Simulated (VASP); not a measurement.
# ScB2 (P6/mmm) in VASP: further runs

The runs below take ScB2 through single point, with PBEsol+D3(BJ), LDA.

Program: VASP 6.6.1. These are calculated values, not measurements. Logs are shortened: lines on timing, memory, paths and dates and some standing lists are left out, and cuts for length are marked.

## Step 1: The cell of the first run

Symmetry: P6/mmm, No. 191, hexagonal system. Conventional cell: a = 3.102 Å, b = 3.102 Å, c = 3.449 Å, α = 90.00°, β = 90.00°, γ = 120.00°. Within 3.3 Å of Sc (site symmetry 6/mmm) lie 12 B at 2.49 Å and 6 Sc at 3.10 Å. Within 2.5 Å of B (site symmetry -6m2) lie 3 B at 1.79 Å and 6 Sc at 2.49 Å.

## Step 2: Single point, PBEsol+D3(BJ)

INCAR

```
SYSTEM = ScB2
  PREC = Accurate
  ENCUT = 520
  EDIFF = 1E-7
  ISMEAR = -1
  SIGMA = 0.1
  LREAL = .False.
  LASPH = .True.
  NELM = 100
  ALGO = Normal
  ISIF = 2
  LWAVE = .False.
  LCHARG = .False.
  GGA = PS
  IVDW = 12
  NBANDS = 16
```

KPOINTS

```
Automatic mesh
0
Gamma
  11 11 9
  0 0 0
```

POSCAR

```
ScB2
1.0
    3.1015921924      0.0000000000      0.0000000000
   -1.5507960962      2.6860576308      0.0000000000
    0.0000000000      0.0000000000      3.4487360893
Sc B
1 2
Direct
    0.0000000000      0.0000000000      0.0000000000
    0.3333333333      0.6666666667      0.5000000000
    0.6666666667      0.3333333333      0.5000000000
```

Potentials or basis: VASP PAW PBE potentials, release 64 (Sc_sv, B).

The run is started by

```sh
$ cat potpaw_PBE.64/Sc_sv/POTCAR potpaw_PBE.64/B/POTCAR > POTCAR
$ mpirun -np 1 vasp_std > vasp.out
```

OUTCAR:

```text
SYSTEM = ScB2
   PREC = Accurate
   ENCUT = 520
   EDIFF = 1E-7
   ISMEAR = -1
   LREAL = .False.
   LASPH = .True.
   NELM = 100
   ISIF = 2
   GGA = PS
   IVDW = 12
 IVDW          = 12

 ion  position               nearest neighbor table
   1  0.000  0.000  0.000-   2 2.49   3 2.49   2 2.49   3 2.49   3 2.49   3 2.49   2 2.49   2 2.49
                             3 2.49   3 2.49   2 2.49   2 2.49
   2  0.333  0.667  0.500-   3 1.79   3 1.79   3 1.79   1 2.49   1 2.49   1 2.49   1 2.49   1 2.49
                             1 2.49
   3  0.667  0.333  0.500-   2 1.79   2 1.79   2 1.79   1 2.49   1 2.49   1 2.49   1 2.49   1 2.49
                             1 2.49

  LATTYP: Found a hexagonal cell.
 ALAT       =     3.1015921924
 C/A-ratio  =     1.1119244167

  Lattice vectors:

 A1 = (   3.1015921924,   0.0000000000,   0.0000000000)
 A2 = (  -1.5507960962,   2.6860576308,   0.0000000000)
 A3 = (   0.0000000000,   0.0000000000,   3.4487360893)

Analysis of symmetry for initial positions (statically):
=====================================================================
 Subroutine PRICEL returns:
 Original cell was already a primitive cell.

 Routine SETGRP: Setting up the symmetry group for a
 hexagonal supercell.

 Subroutine GETGRP returns: Found 24 space group operations
 (whereof 24 operations were pure point group operations)
 out of a pool of 24 trial point group operations.

The static configuration has the point symmetry D_6h.

Analysis of symmetry for dynamics (positions and initial velocities):
=====================================================================
 Subroutine PRICEL returns:
 Original cell was already a primitive cell.

 Routine SETGRP: Setting up the symmetry group for a
 hexagonal supercell.

 Subroutine GETGRP returns: Found 24 space group operations
 (whereof 24 operations were pure point group operations)
 out of a pool of 24 trial point group operations.

The dynamic configuration has the point symmetry D_6h.

 Subroutine INISYM returns: Found 24 space group operations
 (whereof 24 operations are pure point group operations),
 and found     1 'primitive' translations

----------------------------------------------------------------------------------------

                                     Primitive cell

  volume of cell :      28.7316

  direct lattice vectors                    reciprocal lattice vectors
     3.101592192  0.000000000  0.000000000     0.322415049  0.186146416  0.000000000
    -1.550796096  2.686057631  0.000000000     0.000000000  0.372292831  0.000000000
     0.000000000  0.000000000  3.448736089     0.000000000  0.000000000  0.289961300
[... 90 lines left out ...]
   IBRION =     -1    ionic relax: 0-MD 1-quasi-New 2-CG
   NFREE  =      0    steps in history (QN), initial steepest desc. (CG)
   ISIF   =      2    stress and relaxation
   ISYM   =      2    0-nonsym 1-usesym 2-fastsym
   POTIM  = 0.5000    time-step for ionic-motion
   TEBEG  =    0.0;   TEEND  =   0.0 temperature during run
   PSTRESS=    0.0 pullay stress
   NELECT =      17.0000    total number of electrons
   NUPDOWN=      -1.0000    fix difference up-down
   EMIN   =  10.00;   EMAX   =-10.00  energy-range for DOS
   EFERMI =   0.00;   METHOD = LEGACY
   ISMEAR =    -1;   SIGMA  =   0.10  broadening in eV -4-tet -1-fermi 0-gaus
   EFERMI_NEDOS =   21; number of points for ismear=-14 and -15
   IALGO  =     38    algorithm
   IMIX   =      4    mixing-type and parameters
     AMIX     =   0.40;   BMIX     =  1.00
     AMIX_MAG =   1.60;   BMIX_MAG =  1.00
  volume/ion in A,a.u.               =       9.58        64.63
  Fermi-wavevector in a.u.,A,eV,Ry     =   1.374373  2.597188 25.700044  1.888900
  Thomas-Fermi vector in A             =   2.499805
   LORBIT       =      0    0 simple, 1 ext, 2 COOP (PROOUT), +10 PAW based schemes
   GGA     = PS    functional components
   LHFCALC =     F    Hartree Fock is set to
   AEXX    =    0.0000 exact exchange contribution
   IVDW    =    12    specifies the selected vdW correction
   LEPSILON=     F    determine dielectric tensor
   LRPA    =     F    only Hartree local field effects (RPA)
 non-spin polarized calculation
  energy-cutoff  :      520.00
  volume of cell :       28.73
 maximum number of plane-waves:       785
 NGX is ok and might be reduce to    24
   NGX = 11   NGY = 11   NGZ = 13

 number of electron      17.0000002 magnetization

 Free energy of the ion-electron system (eV)
  ---------------------------------------------------
  ext. energy  EPLUGINS =         0.00000000
  ---------------------------------------------------
  free energy    TOTEN  =       -23.34404173 eV

  energy without entropy =      -23.31641390  energy(sigma->0) =      -23.33022781

 E-fermi :   6.2665     XC(G=0): -12.2386

 val. band max:        6.2425129011   @ k =   0.2727   0.1818   0.2222
 cond. band min:       6.2851258838   @ k =   0.3636   0.2727   0.0000
 fundamental gap:      0.0426129826
 Fermi energy:         6.2665414417

 k-point     1 :       0.0000    0.0000    0.0000
  band No.  band energies     occupation
      1     -41.5569      2.00000
      2     -20.4026      2.00000
      3     -20.0450      2.00000
      4     -20.0450      2.00000
      5      -5.5325      2.00000
      6       4.7820      2.00000
[... 433 lines left out ...]
      3     -20.3231      2.00000
      4     -20.1179      2.00000
      5      -4.3554      2.00000
      6       2.8526      2.00000
[... 8 lines left out ...]
     15      14.7255      0.00000
     16      15.9331      0.00000

 [... further k-points ...]

------------------------ aborting loop because EDIFF is reached ----------------------------------------

 Edisp (eV)   -0.95770

 E8    (eV) :    -0.6195

  FORCE on cell =-STRESS in cart. coord.  units (eV):
  Direction    XX          YY          ZZ          XY          YZ          ZX
  --------------------------------------------------------------------------------------
  -------------------------------------------------------------------------------------
  Total       0.10737     0.10737     0.12621     0.00000     0.00000     0.00000
  in kB       5.98751     5.98751     7.03808     0.00000     0.00000     0.00000
  external pressure =        6.34 kB  Pullay stress =        0.00 kB

 VOLUME and BASIS-vectors are now :
 -----------------------------------------------------------------------------
  energy-cutoff  :      520.00
  volume of cell :       28.73
      direct lattice vectors                 reciprocal lattice vectors
     3.101592192  0.000000000  0.000000000     0.322415049  0.186146416  0.000000000
    -1.550796096  2.686057631  0.000000000     0.000000000  0.372292831  0.000000000
     0.000000000  0.000000000  3.448736089     0.000000000  0.000000000  0.289961300

 POSITION                                       TOTAL-FORCE (eV/Angst)
 -----------------------------------------------------------------------------------
      0.00000      0.00000      0.00000         0.000000      0.000000     -0.000000
     -0.00000      1.79071      1.72437         0.000000      0.000000     -0.000000
      1.55080      0.89535      1.72437        -0.000000      0.000000      0.000000
 -----------------------------------------------------------------------------------
    total drift:                               -0.000000      0.000000      0.000000

  FREE ENERGIE OF THE ION-ELECTRON SYSTEM (eV)
  ---------------------------------------------------
  free  energy   TOTEN  =       -24.3017376406 eV

  energy  without entropy=      -24.2741098104  energy(sigma->0) =      -24.28792373
```

It took 19 s on 1 thread of Intel Xeon Platinum 8488C (Sapphire Rapids), shared host; peak memory 0.18 GiB.

What came out:

```yaml
Free_energy: -24.3017 eV
Pressure: 0.6 GPa
Band_gap_on_the_k_mesh: zero (an odd number of electrons rules out a gap without spin polarisation)
Dispersion_energy_per_atom: -0.319 eV
```

Stress tensor (GPa, compression positive):
```
0.60 0.00 0.00
0.00 0.60 0.00
0.00 0.00 0.70
```

Levels at points of the mesh, in eV from the Fermi level:
```tsv
k point	band 4	band 5	band 6	band 7	band 8	band 9	band 10	band 11	band 12	band 13
(0.00, 0.00, 0.00)	-26.31	-11.80	-1.48	-0.96	-0.96	-0.49	4.31	4.31	5.16	5.16
```

Caveat: the PAW data sets were made with another functional, which shifts forces and pressure a little.

## Step 3: Single point, LDA

INCAR

```
  PREC = Accurate
  ENCUT = 520
  EDIFF = 1E-7
  ISMEAR = -1
  SIGMA = 0.1
  LREAL = F
  LASPH = T
  NELM = 100
  ALGO = Normal
  ISIF = 2
  LWAVE = F
  LCHARG = F
  NBANDS = 16
```

KPOINTS

```
regular mesh
0
Gamma
  11 11 9
```

POSCAR

```
ScB2
1.0
    3.0995159876      0.0000000000      0.0000000000
   -1.5497579938      2.6842595847      0.0000000000
    0.0000000000      0.0000000000      3.4550541708
Sc B
1 2
Direct
    0.0000000000      0.0000000000      0.0000000000
    0.3333333333      0.6666666667      0.5000000000
    0.6666666667      0.3333333333      0.5000000000
```

Potentials or basis: VASP PAW LDA potentials, release 64 (Sc_sv, B).

The run is started by

```sh
$ cat potpaw_LDA.64/Sc_sv/POTCAR potpaw_LDA.64/B/POTCAR > POTCAR
$ mpirun -np 1 vasp_std > vasp.out
```

Run time: 22 s. Hardware: 1 thread of Intel Xeon Platinum 8488C (Sapphire Rapids), shared host; peak memory 0.15 GiB.

The run converged. Its results:

```
Free energy            : -24.4043 eV
Pressure               : 0.8 GPa
Band gap on the k mesh : zero (an odd number of electrons rules out a gap without spin polarisation)
```

Stress tensor (GPa, compression positive):
```
0.71 0.00 0.00
0.00 0.71 0.00
0.00 0.00 0.90
```

Levels at points of the mesh, in eV from the Fermi level:
```tsv
k point	band 6	band 7	band 8	band 9	band 10	band 11
(0.00, 0.00, 0.00)	-1.47	-0.95	-0.95	-0.48	4.25	4.25
```
